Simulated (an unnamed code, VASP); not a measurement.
# InF3 in two plane-wave programs

One calculation is typed for both programs; each brings its own data sets. How far apart do they land? The cell is taken from a series of runs on this material, whose earlier steps may have relaxed, scaled, displaced or heated it; both programs get it as it stands.

Main program and level: unnamed code; plane waves, with VASP 6.6.1 beside it; HSE06.

**1. The starting structure**

Symmetry: R-3c, No. 167, trigonal system. The conventional cell has a = 5.410 Å, b = 5.410 Å, c = 14.378 Å, α = 90.00°, β = 90.00°, γ = 120.00°. In has 6 F at 2.05 Å nearest. Nearest to F lie 2 In at 2.05 Å. Farther neighbours and most contacts between anions are not listed.

**2. VASP: single point, HSE06**

A single point takes one fixed geometry, so differences don't come from the geometry; what else differs is listed under the comparison.

Lines of VASP's logs that name or quote its potential files are left out.

The run reads the wave functions of an earlier VASP run, which isn't shown here.

Input file INCAR:

```
SYSTEM = InF3
PREC = Accurate
ENCUT = 520
EDIFF = 1E-06
NELM = 100
ISMEAR = 0
SIGMA = 0.01
LREAL = .FALSE.
ALGO = Normal
LHFCALC = .TRUE.
AEXX = 0.25
GGA = PE
HFSCREEN = 0.208
LASPH = .TRUE.
NBANDS = 42
PRECFOCK = Fast
LORBIT = 11
LWAVE = .FALSE.
LCHARG = .FALSE.
KPAR = 8
NCORE = 2
ISIF = 2
```

Input file POSCAR:

```
InF3
1.0
    2.7051500000      1.5618190807      4.7925000000
   -2.7051500000      1.5618190807      4.7925000000
    0.0000000000     -3.1236381614      4.7925000000
In F
2 6
Direct
    0.0000000000      0.0000000000      0.0000000000
    0.5000000000      0.5000000000      0.5000000000
    0.8584000000      0.6416000000      0.2500000000
    0.2500000000      0.8584000000      0.6416000000
    0.6416000000      0.2500000000      0.8584000000
    0.1416000000      0.3584000000      0.7500000000
    0.7500000000      0.1416000000      0.3584000000
    0.3584000000      0.7500000000      0.1416000000
```

Input file KPOINTS:

```
Automatic mesh
0
Gamma
4 4 4
0 0 0
```

The projector-augmented-wave data sets are In_d and F (PBE family, release 64).

Started as:

```console
$ mpirun -np 16 vasp_std
```

Numbers of over 12 decimals in the logs are rounded to 6 here.

Output:

```text
[banner, memory and clock lines left out]
running   16 mpi-ranks, on    1 nodes
 distrk:  each k-point on    2 cores,    8 groups
 distr:  one band on    2 cores,    1 groups

 POSCAR found type information on POSCAR InF
 POSCAR found :  2 types and       8 ions
 LDA part: xc-table for (Slater+PW92), standard interpolation
 found WAVECAR, reading the header
 POSCAR, INCAR and KPOINTS ok, starting setup
 FFT: planning ... GRIDC
 FFT: planning ... GRID_SOFT
 FFT: planning ... GRID
 reading WAVECAR
 the WAVECAR file was read successfully
 initial charge from wavefunction
 entering main loop
       N       E                     dE             d eps       ncg     rms          rms(c)
DAV:   1    -0.465258836398E+02   -0.46526E+02   -0.11826E+00  1316   0.932E+00    0.273E+00
DAV:   2    -0.465329384932E+02   -0.70549E-02   -0.12845E-01  1422   0.240E+00    0.531E+00
DAV:   3    -0.465270202689E+02    0.59182E-02   -0.22548E-02  1566   0.106E+00    0.401E+00
DAV:   4    -0.465263370772E+02    0.68319E-03   -0.18148E-03  1316   0.376E-01    0.242E+00
DAV:   5    -0.465258886337E+02    0.44844E-03   -0.35027E-04  1582   0.218E-01    0.146E+00
DAV:   6    -0.465257677377E+02    0.12090E-03   -0.92611E-05  1188   0.907E-02    0.887E-01
DAV:   7    -0.465257296502E+02    0.38087E-04   -0.15554E-05  1536   0.425E-02    0.545E-01
DAV:   8    -0.465257186465E+02    0.11004E-04   -0.68407E-06  1372   0.263E-02    0.330E-01
DAV:   9    -0.465257161915E+02    0.24550E-05   -0.19266E-06   872   0.148E-02    0.198E-01
DAV:  10    -0.465257158979E+02    0.29358E-06   -0.15141E-06   740   0.115E-02
   1 F= -.46525716E+02 E0= -.46525716E+02  d E =-.648182E-26
```

Parts of OUTCAR (step 2):

```text
ion  position               nearest neighbor table
   1  0.000  0.000  0.000-   5 2.05   8 2.05   7 2.05   4 2.05   3 2.05   6 2.05   2 3.94   2 3.94
                             2 3.94   2 3.94   2 3.94   2 3.94
   2  0.500  0.500  0.500-   4 2.05   7 2.05   5 2.05   8 2.05   3 2.05   6 2.05   1 3.94   1 3.94
                             1 3.94   1 3.94   1 3.94   1 3.94
   3  0.858  0.642  0.250-   1 2.05   2 2.05
   4  0.250  0.858  0.642-   2 2.05   1 2.05
   5  0.642  0.250  0.858-   1 2.05   2 2.05
   6  0.142  0.358  0.750-   1 2.05   2 2.05
   7  0.750  0.142  0.358-   2 2.05   1 2.05
   8  0.358  0.750  0.142-   1 2.05   2 2.05

  LATTYP: Found a trigonal (rhomboedric) cell.
 ALAT       =     5.7205918936
 COS(alpha) =     0.5527701667

 Subroutine GETGRP returns: Found 12 space group operations
 (whereof  6 operations were pure point group operations)

The static configuration has the point symmetry S_6 .
 The point group associated with its full space group is D_3d.

 Found     13 irreducible k-points:

   k-points           NKPTS =     13   k-points in BZ     NKDIM =     64   number of bands    NBANDS=     42

   dimension x,y,z NGX =    48 NGY =   48 NGZ =   48
   dimension x,y,z NGXF=    96 NGYF=   96 NGZF=   96

   ENCUT  =  520.0 eV  38.22 Ry    6.18 a.u.  10.64 10.64 10.64*2*pi/ulx,y,z

   NELECT =      68.0000    total number of electrons

 k-points in reciprocal lattice and weights: Automatic mesh
   0.00000000  0.00000000  0.00000000       0.016
   0.25000000 -0.00000000  0.00000000       0.094
   0.50000000 -0.00000000  0.00000000       0.047
   0.25000000  0.25000000  0.00000000       0.094
   0.50000000  0.25000000  0.00000000       0.188
  -0.25000000  0.25000000  0.00000000       0.094
   0.50000000  0.50000000  0.00000000       0.047
   0.25000000  0.25000000  0.25000000       0.031
   0.50000000  0.25000000  0.25000000       0.094
  -0.25000000  0.25000000  0.25000000       0.094
   0.50000000  0.50000000  0.25000000       0.094
  -0.25000000  0.50000000  0.25000000       0.094
   0.50000000  0.50000000  0.50000000       0.016

  exchange ACFDT corr.  =         0.00000000  see jH, gK, PRB 81, 115126

 average (electrostatic) potential at core
       1 -92.2409       2 -92.2409       3 -70.2592       4 -70.2592       5 -70.2592
       6 -70.2592       7 -70.2592       8 -70.2592

 E-fermi :  -2.7955

 k-point     1 :       0.0000    0.0000    0.0000
  band No.  band energies     occupation
    ...
     30      -3.5061      2.00000
     31      -3.2072      2.00000
     32      -3.2072      2.00000
     33      -2.8761      2.00000
     34      -2.8761      2.00000
     35       3.6772      0.00000
     36      10.1619      0.00000
     37      10.4085      0.00000
     38      11.0054      0.00000
     39      11.1733      0.00000
    ...

 k-point     2 :       0.2500   -0.0000    0.0000
  band No.  band energies     occupation
    ...
     30      -3.5201      2.00000
     31      -3.2874      2.00000
     32      -3.2393      2.00000
     33      -3.1650      2.00000
     34      -3.1079      2.00000
     35       4.5381      0.00000
     36       8.6356      0.00000
     37      10.4224      0.00000
     38      10.9682      0.00000
     39      11.4196      0.00000
    ...

 k-point     3 :       0.5000   -0.0000    0.0000
  band No.  band energies     occupation
    ...
     30      -3.5138      2.00000
     31      -3.4093      2.00000
     32      -3.4093      2.00000
     33      -3.2861      2.00000
     34      -3.2861      2.00000
     35       6.4702      0.00000
     36       6.4702      0.00000
     37      10.6293      0.00000
     38      10.6293      0.00000
     39      11.9109      0.00000
    ...

  Total        3.4842867      3.4842867      3.4453043      0.0000000      0.0000000      0.0000000
  in kB       45.9503702     45.9503702     45.4362758      0.0000000      0.0000000      0.0000000
  external PRESSURE =      45.7790054 kB  Pullay stress =       0.0000000 kB

  energy-cutoff  :      520.00
  volume of cell :      121.49
      direct lattice vectors                 reciprocal lattice vectors
     2.705150000  1.561819081  4.792500000     0.184832634  0.106713171  0.069553121
    -2.705150000  1.561819081  4.792500000    -0.184832634  0.106713171  0.069553121
     0.000000000 -3.123638161  4.792500000     0.000000000 -0.213426342  0.069553121

 POSITION                                       TOTAL-FORCE (eV/Angst)
 -----------------------------------------------------------------------------------
      0.00000      0.00000      0.00000         0.000000      0.000000     -0.000000
      0.00000      0.00000      7.18875         0.000000     -0.000000     -0.000000
      0.58648      1.56182      8.38687         0.206124     -0.000000      0.000000
     -1.64581     -0.27301      8.38687        -0.103062      0.178509     -0.000000
      1.05934     -1.28881      8.38687        -0.103062     -0.178509     -0.000000
     -0.58648     -1.56182      5.99063        -0.206124     -0.000000     -0.000000
      1.64581      0.27301      5.99063         0.103062     -0.178509     -0.000000
     -1.05934      1.28881      5.99063         0.103062      0.178509     -0.000000
 -----------------------------------------------------------------------------------
    total drift:                               -0.000002     -0.000001     -0.000001

  FREE ENERGIE OF THE ION-ELECTRON SYSTEM (eV)
  ---------------------------------------------------
  free  energy   TOTEN  =       -46.5257158979 eV

  energy  without entropy=      -46.5257158979  energy(sigma->0) =      -46.52571590

 total charge
# of ion       s       p       d       tot
------------------------------------------
    1        0.521   0.607  10.143  11.271
    2        0.521   0.607  10.143  11.271
    3        1.743   4.416   0.000   6.160
    4        1.743   4.416   0.000   6.160
    5        1.743   4.416   0.000   6.160
    6        1.743   4.416   0.000   6.160
    7        1.743   4.416   0.000   6.160
    8        1.743   4.416   0.000   6.160
--------------------------------------------------
tot         11.501  27.712  20.286  59.499

[... 3 further parts left out ...]
```

The run ends at a pressure of 4.58 GPa, with forces up to 0.21 eV/Å.

(Continued in part 2 of 2.)

[Lines on the potential files, build, host, timing and source positions are cut from VASP's logs without a mark.]

[Logs are printed without paths, hosts, clocks, repeated set-up lines and the standing remarks that a program may print on its own settings, such as how far it seeks lower states.]

[Hosts, paths, dates, database ids (printed as entryN), source tags and the programs' standing remarks are cut or masked in the printed files.]

[VASP runs that did not converge can be left out without a line of their own.]
